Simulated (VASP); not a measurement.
# Sc5As3 (P-62m) in VASP: single point with PBE

Aim: the single point of Sc5As3 with PBE.

Everything below comes from runs of VASP 6.6.1. Logs are shortened: lines on timing, memory, paths and dates and some standing lists are left out, and cuts for length are marked.

### 1 The cell of the first run

The structure is hexagonal, space group P-62m (No. 189). The conventional cell has a = 7.369 Å, b = 7.369 Å, c = 3.446 Å, α = 90.00°, β = 90.00°, γ = 120.00°. Sc (site symmetry -6) has 6 As at 2.90 Å and 5 Sc at 2.94 to 3.45 Å within 3.8 Å. Within 3.8 Å of Sc (site symmetry m2m) lie 6 Sc at 2.87 to 3.45 Å and 6 As at 2.94 to 3.45 Å. As (site symmetry m2m) has 10 Sc at 2.90 to 3.45 Å and 2 As at 3.45 Å within 3.8 Å.

The cell was generated, and may not be a known phase.

### 2 Single point, PBE

File INCAR:

```
SYSTEM = Sc5As3
PREC = Accurate
ENCUT = 500
EDIFF = 1E-6
ISMEAR = 0
SIGMA = 0.2
LREAL = .FALSE.
LASPH = .TRUE.
NELM = 120
ALGO = Normal
ISIF = 2
LWAVE = .FALSE.
LCHARG = .FALSE.
GGA = PE
NBANDS = 45
GGA_COMPAT = .FALSE.
```

File KPOINTS:

```
regular mesh
0
G
  3 3 4
  0 0 0
```

File POSCAR:

```
Sc5As3
1.0
    7.3688190358      0.0000000000      0.0000000000
   -3.6844095179      6.3815844809      0.0000000000
    0.0000000000      0.0000000000      3.4460094896
Sc As
5 3
Direct
    0.6666666667      0.3333333333      0.0000000000
    0.3333333333      0.6666666667      0.0000000000
    0.0000000000      0.2247054365      0.0000000000
    0.2247054365      0.0000000000      0.0000000000
    0.7752945635      0.7752945635      0.0000000000
    0.0000000000      0.6304633095      0.5000000000
    0.3695366905      0.3695366905      0.5000000000
    0.6304633095      0.0000000000      0.5000000000
```

Potentials or basis: VASP PAW PBE potentials, release 64 (Sc_sv, As).

The run is started by

```
$ cat potpaw_PBE.64/Sc_sv/POTCAR potpaw_PBE.64/As/POTCAR > POTCAR
$ mpirun -np 1 vasp_std > vasp.out
```

OUTCAR:

```text
SYSTEM = Sc5As3
   PREC = Accurate
   ENCUT = 500
   EDIFF = 1E-6
   ISMEAR = 0
   LREAL = .FALSE.
   LASPH = .TRUE.
   NELM = 120
   ISIF = 2
   GGA = PE

 ion  position               nearest neighbor table
   1  0.667  0.333  0.000-   8 2.90   8 2.90   6 2.90   6 2.90   7 2.90   7 2.90   3 2.94   4 2.94
                             5 2.94
   2  0.333  0.667  0.000-   6 2.90   6 2.90   8 2.90   8 2.90   7 2.90   7 2.90   4 2.94   3 2.94
                             5 2.94
   3  0.000  0.225  0.000-   4 2.87   5 2.87   7 2.94   7 2.94   8 2.94   8 2.94   1 2.94   2 2.94

   4  0.225  0.000  0.000-   3 2.87   5 2.87   6 2.94   7 2.94   6 2.94   7 2.94   2 2.94   1 2.94

   5  0.775  0.775  0.000-   4 2.87   3 2.87   6 2.94   6 2.94   8 2.94   8 2.94   2 2.94   1 2.94

   6  0.000  0.630  0.500-   2 2.90   2 2.90   1 2.90   1 2.90   5 2.94   5 2.94   4 2.94   4 2.94

   7  0.370  0.370  0.500-   1 2.90   1 2.90   2 2.90   2 2.90   3 2.94   3 2.94   4 2.94   4 2.94

   8  0.630  0.000  0.500-   1 2.90   1 2.90   2 2.90   2 2.90   3 2.94   5 2.94   3 2.94   5 2.94

  LATTYP: Found a hexagonal cell.
 ALAT       =     7.3688190358
 C/A-ratio  =     0.4676474579

  Lattice vectors:

 A1 = (   7.3688190358,   0.0000000000,   0.0000000000)
 A2 = (  -3.6844095179,   6.3815844809,   0.0000000000)
 A3 = (   0.0000000000,   0.0000000000,   3.4460094896)

Analysis of symmetry for initial positions (statically):
=====================================================================
 Subroutine PRICEL returns:
 Original cell was already a primitive cell.

 Routine SETGRP: Setting up the symmetry group for a
 hexagonal supercell.

 Subroutine GETGRP returns: Found 12 space group operations
 (whereof 12 operations were pure point group operations)
 out of a pool of 24 trial point group operations.

The static configuration has the point symmetry D_3h.

Analysis of symmetry for dynamics (positions and initial velocities):
=====================================================================
 Subroutine PRICEL returns:
 Original cell was already a primitive cell.

 Routine SETGRP: Setting up the symmetry group for a
 hexagonal supercell.

 Subroutine GETGRP returns: Found 12 space group operations
 (whereof 12 operations were pure point group operations)
 out of a pool of 24 trial point group operations.

The dynamic configuration has the point symmetry D_3h.

 Subroutine INISYM returns: Found 12 space group operations
 (whereof 12 operations are pure point group operations),
 and found     1 'primitive' translations

----------------------------------------------------------------------------------------

                                     Primitive cell

  volume of cell :     162.0477

  direct lattice vectors                    reciprocal lattice vectors
     7.368819036  0.000000000  0.000000000     0.135706956  0.078350448  0.000000000
    -3.684409518  6.381584481  0.000000000     0.000000000  0.156700895  0.000000000
     0.000000000  0.000000000  3.446009490     0.000000000  0.000000000  0.290190727

  length of vectors
     7.368819036  7.368819036  3.446009490     0.156700895  0.156700895  0.290190727

  position of ions in fractional coordinates (direct lattice)
     0.666666667  0.333333333  0.000000000
     0.333333333  0.666666667  0.000000000
     0.000000000  0.224705437  0.000000000
     0.224705437  0.000000000  0.000000000
     0.775294563  0.775294563  0.000000000
     0.000000000  0.630463310  0.500000000
     0.369536690  0.369536690  0.500000000
     0.630463310  0.000000000  0.500000000

  ion indices of the primitive-cell ions
   primitive index   ion index
                 1           1
                 2           2
                 3           3
                 4           4
                 5           5
                 6           6
                 7           7
                 8           8

----------------------------------------------------------------------------------------

 KPOINTS: regular mesh

Automatic generation of k-mesh.
 Grid dimensions read from file:
 generate k-points for:    3    3    4

 Generating k-lattice:

  Cartesian coordinates                     Fractional coordinates (reciprocal lattice)
     0.045235652  0.026116816  0.000000000     0.333333333  0.000000000  0.000000000
     0.000000000  0.052233632  0.000000000     0.000000000  0.333333333  0.000000000
     0.000000000  0.000000000  0.072547682     0.000000000  0.000000000  0.250000000

  Length of vectors
     0.052233632  0.052233632  0.072547682

  Shift w.r.t. Gamma in fractional coordinates (k-lattice)
     0.000000000  0.000000000  0.000000000

 Subroutine IBZKPT returns following result:
 ===========================================

 Found      9 irreducible k-points:

 Following reciprocal coordinates:
            Coordinates               Weight
  0.000000  0.000000  0.000000      1.000000
  0.333333  0.000000  0.000000      6.000000
  0.333333  0.333333  0.000000      2.000000
  0.000000  0.000000  0.250000      2.000000
  0.333333  0.000000  0.250000     12.000000
  0.333333  0.333333  0.250000      4.000000
  0.000000  0.000000  0.500000      1.000000
  0.333333  0.000000  0.500000      6.000000
  0.333333  0.333333  0.500000      2.000000
   k-points           NKPTS =      9   k-points in BZ     NKDIM =      9   number of bands    NBANDS=     45
   number of dos      NEDOS =    301   number of ions     NIONS =      8
   total plane-waves  NPLWV =  81648
   dimension x,y,z NGX =    54 NGY =   54 NGZ =   28
   dimension x,y,z NGXF=   108 NGYF=  108 NGZF=   56
   ions per type =               5   3
   NGX,Y,Z   is equivalent  to a cutoff of  12.18, 12.18, 13.51 a.u.
   NGXF,Y,Z  is equivalent  to a cutoff of  24.37, 24.37, 27.02 a.u.
 SYSTEM =  Sc5As3
   PREC   = accura    normal or accurate (medium, high low for compatibility)
   ISTART =      0    job   : 0-new  1-cont  2-samecut
   ICHARG =      2    charge: 1-file 2-atom 10-const
   ISPIN  =      1    spin polarized calculation?
   LNONCOLLINEAR =      F non collinear calculations
   LSORBIT =      F    spin-orbit coupling
   LASPH  =      T    aspherical Exc in radial PAW
   ENCUT  =  500.0 eV  36.75 Ry    6.06 a.u.  13.44 13.44  6.28*2*pi/ulx,y,z
   NELM   =    120;   NELMIN=  2; NELMDL= -5     # of ELM steps
   EDIFF  = 0.1E-05   stopping-criterion for ELM
   LREAL  =      F    real-space projection
   EDIFFG = 0.1E-04   stopping-criterion for IOM
   NSW    =      0    number of steps for IOM
   IBRION =     -1    ionic relax: 0-MD 1-quasi-New 2-CG
   NFREE  =      0    steps in history (QN), initial steepest desc. (CG)
   ISIF   =      2    stress and relaxation
   ISYM   =      2    0-nonsym 1-usesym 2-fastsym
   POTIM  = 0.5000    time-step for ionic-motion
   TEBEG  =    0.0;   TEEND  =   0.0 temperature during run
   PSTRESS=    0.0 pullay stress
   NELECT =      70.0000    total number of electrons
   NUPDOWN=      -1.0000    fix difference up-down
   EMIN   =  10.00;   EMAX   =-10.00  energy-range for DOS
   EFERMI =   0.00;   METHOD = LEGACY
   ISMEAR =     0;   SIGMA  =   0.20  broadening in eV -4-tet -1-fermi 0-gaus
   EFERMI_NEDOS =   21; number of points for ismear=-14 and -15
   IALGO  =     38    algorithm
   IMIX   =      4    mixing-type and parameters
     AMIX     =   0.40;   BMIX     =  1.00
     AMIX_MAG =   1.60;   BMIX_MAG =  1.00
  volume/ion in A,a.u.               =      20.26       136.69
  Fermi-wavevector in a.u.,A,eV,Ry     =   1.237542  2.338615 20.837455  1.531510
  Thomas-Fermi vector in A             =   2.372105
   LORBIT       =      0    0 simple, 1 ext, 2 COOP (PROOUT), +10 PAW based schemes
   GGA     = PE    functional components
   LHFCALC =     F    Hartree Fock is set to
   AEXX    =    0.0000 exact exchange contribution
   IVDW    =     0    specifies the selected vdW correction
   LEPSILON=     F    determine dielectric tensor
   LRPA    =     F    only Hartree local field effects (RPA)
 non-spin polarized calculation
 Gauss-broadening in eV      SIGMA  =   0.20
  energy-cutoff  :      500.00
  volume of cell :      162.05
 maximum number of plane-waves:      4188
 NGX is ok and might be reduce to    54
   NGX = 27   NGY = 27   NGZ = 13

 number of electron      70.0000002 magnetization

 Free energy of the ion-electron system (eV)
  ---------------------------------------------------
  ext. energy  EPLUGINS =         0.00000000
  ---------------------------------------------------
  free energy    TOTEN  =       -50.28397928 eV

  energy without entropy =      -50.10581434  energy(sigma->0) =      -50.19489681

 E-fermi :   5.6661     XC(G=0): -10.5138

 val. band max:        5.6176671763   @ k =   0.0000   0.0000   0.5000
 cond. band min:       5.7427760374   @ k =   0.0000   0.0000   0.5000
 fundamental gap:      0.1251088611
 Fermi energy:         5.6661226130

 k-point     1 :       0.0000    0.0000    0.0000
  band No.  band energies     occupation
      1     -44.1202      2.00000
      2     -44.1120      2.00000
      3     -43.8634      2.00000
      4     -43.8041      2.00000
      5     -43.8041      2.00000
      6     -22.9169      2.00000
[... 37 lines left out ...]
     44       7.1500      0.00000
     45       7.1500      0.00000

 k-point     2 :       0.3333    0.0000    0.0000
  band No.  band energies     occupation
      1     -44.1178      2.00000
      2     -44.1135      2.00000
      3     -43.8685      2.00000
      4     -43.8031      2.00000
      5     -43.8010      2.00000
      6     -22.9028      2.00000
[... 37 lines left out ...]
     44       7.2694      0.00000
     45       7.4243      0.00000

 k-point     3 :       0.3333    0.3333    0.0000
  band No.  band energies     occupation
      1     -44.1154      2.00000
      2     -44.1154      2.00000
      3     -43.8709      2.00000
      4     -43.8011      2.00000
      5     -43.8011      2.00000
      6     -22.9260      2.00000
[... 37 lines left out ...]
     44       7.1434      0.00000
     45       7.1950      0.00000

 k-point     4 :       0.0000    0.0000    0.2500
  band No.  band energies     occupation
      1     -44.1148      2.00000
      2     -44.1067      2.00000
      3     -43.8580      2.00000
      4     -43.7989      2.00000
      5     -43.7989      2.00000
      6     -22.9042      2.00000
[... 37 lines left out ...]
     44       7.3819      0.00000
     45       7.3868      0.00000

 k-point     5 :       0.3333    0.0000    0.2500
  band No.  band energies     occupation
      1     -44.1125      2.00000
      2     -44.1082      2.00000
      3     -43.8630      2.00000
      4     -43.7979      2.00000
      5     -43.7959      2.00000
      6     -22.8922      2.00000
[... 37 lines left out ...]
     44       7.2957      0.00000
     45       7.4418      0.00000

 k-point     6 :       0.3333    0.3333    0.2500
  band No.  band energies     occupation
      1     -44.1101      2.00000
      2     -44.1101      2.00000
      3     -43.8654      2.00000
      4     -43.7959      2.00000
      5     -43.7959      2.00000
      6     -22.9153      2.00000
[... 37 lines left out ...]
     44       7.3329      0.00000
     45       7.9032      0.00000

 k-point     7 :       0.0000    0.0000    0.5000
  band No.  band energies     occupation
      1     -44.1094      2.00000
      2     -44.1014      2.00000
      3     -43.8526      2.00000
      4     -43.7938      2.00000
      5     -43.7938      2.00000
      6     -22.8928      2.00000
[... 37 lines left out ...]
     44       7.5068      0.00000
     45       7.5767      0.00000

 k-point     8 :       0.3333    0.0000    0.5000
  band No.  band energies     occupation
      1     -44.1071      2.00000
      2     -44.1028      2.00000
      3     -43.8575      2.00000
      4     -43.7928      2.00000
      5     -43.7908      2.00000
      6     -22.8868      2.00000
[... 37 lines left out ...]
     44       7.8513      0.00000
     45       8.1625      0.00000

 k-point     9 :       0.3333    0.3333    0.5000
  band No.  band energies     occupation
      1     -44.1047      2.00000
      2     -44.1047      2.00000
      3     -43.8598      2.00000
      4     -43.7908      2.00000
      5     -43.7908      2.00000
      6     -22.9045      2.00000
[... 37 lines left out ...]
     44       7.9579      0.00000
     45       7.9581      0.00000

------------------------ aborting loop because EDIFF is reached ----------------------------------------

  FORCE on cell =-STRESS in cart. coord.  units (eV):
  Direction    XX          YY          ZZ          XY          YZ          ZX
  --------------------------------------------------------------------------------------
  -------------------------------------------------------------------------------------
  Total        0.0318913      0.0318913     -0.1312241      0.0000000      0.0000000      0.0000000
  in kB        0.3153119      0.3153119     -1.2974221      0.0000000      0.0000000      0.0000000
  external PRESSURE =      -0.2222661 kB  Pullay stress =       0.0000000 kB

 VOLUME and BASIS-vectors are now :
 -----------------------------------------------------------------------------
  energy-cutoff  :      500.00
  volume of cell :      162.05
      direct lattice vectors                 reciprocal lattice vectors
     7.368819036  0.000000000  0.000000000     0.135706956  0.078350448  0.000000000
    -3.684409518  6.381584481  0.000000000     0.000000000  0.156700895  0.000000000
     0.000000000  0.000000000  3.446009490     0.000000000  0.000000000  0.290190727

 POSITION                                       TOTAL-FORCE (eV/Angst)
 -----------------------------------------------------------------------------------
      3.68441      2.12719      0.00000         0.000000     -0.000000     -0.000000
     -0.00000      4.25439      0.00000         0.000000     -0.000000     -0.000000
     -0.82791      1.43398      0.00000         0.006485     -0.011233     -0.000000
      1.65581      0.00000      0.00000        -0.012970     -0.000000     -0.000000
      2.85650      4.94761      0.00000         0.006485      0.011233      0.000000
     -2.32289      4.02335      1.72300         0.012613     -0.021846     -0.000000
      1.36152      2.35823      1.72300         0.012613      0.021846     -0.000000
      4.64577      0.00000      1.72300        -0.025226     -0.000000      0.000000
 -----------------------------------------------------------------------------------
    total drift:                               -0.000000     -0.000000     -0.000000

  FREE ENERGIE OF THE ION-ELECTRON SYSTEM (eV)
  ---------------------------------------------------
  free  energy   TOTEN  =       -50.2839792848 eV

  energy  without entropy=      -50.1058143352  energy(sigma->0) =      -50.19489681
```

Run time: 89 s. Hardware: 1 thread of Intel Xeon 8481C, shared host; peak memory 0.29 GiB.

Results:

```
Free energy            : -50.2840 eV
Pressure               : 0.0 GPa
Largest force          : 0.025 eV/Å
Band gap on the k mesh : zero (bands 35 and 36 overlap by 0.48 eV)
```

Forces on the atoms (eV/Å):
```
Sc   0.000  0.000  0.000
Sc   0.000  0.000  0.000
Sc   0.006 -0.011  0.000
Sc  -0.013  0.000  0.000
Sc   0.006  0.011  0.000
As   0.013 -0.022  0.000
As   0.013  0.022  0.000
As  -0.025  0.000  0.000
```

Caveat: the k points lie up to 0.46 Å⁻¹ apart.

The gap in the log of VASP goes by the Fermi energy; the results here count the filled bands.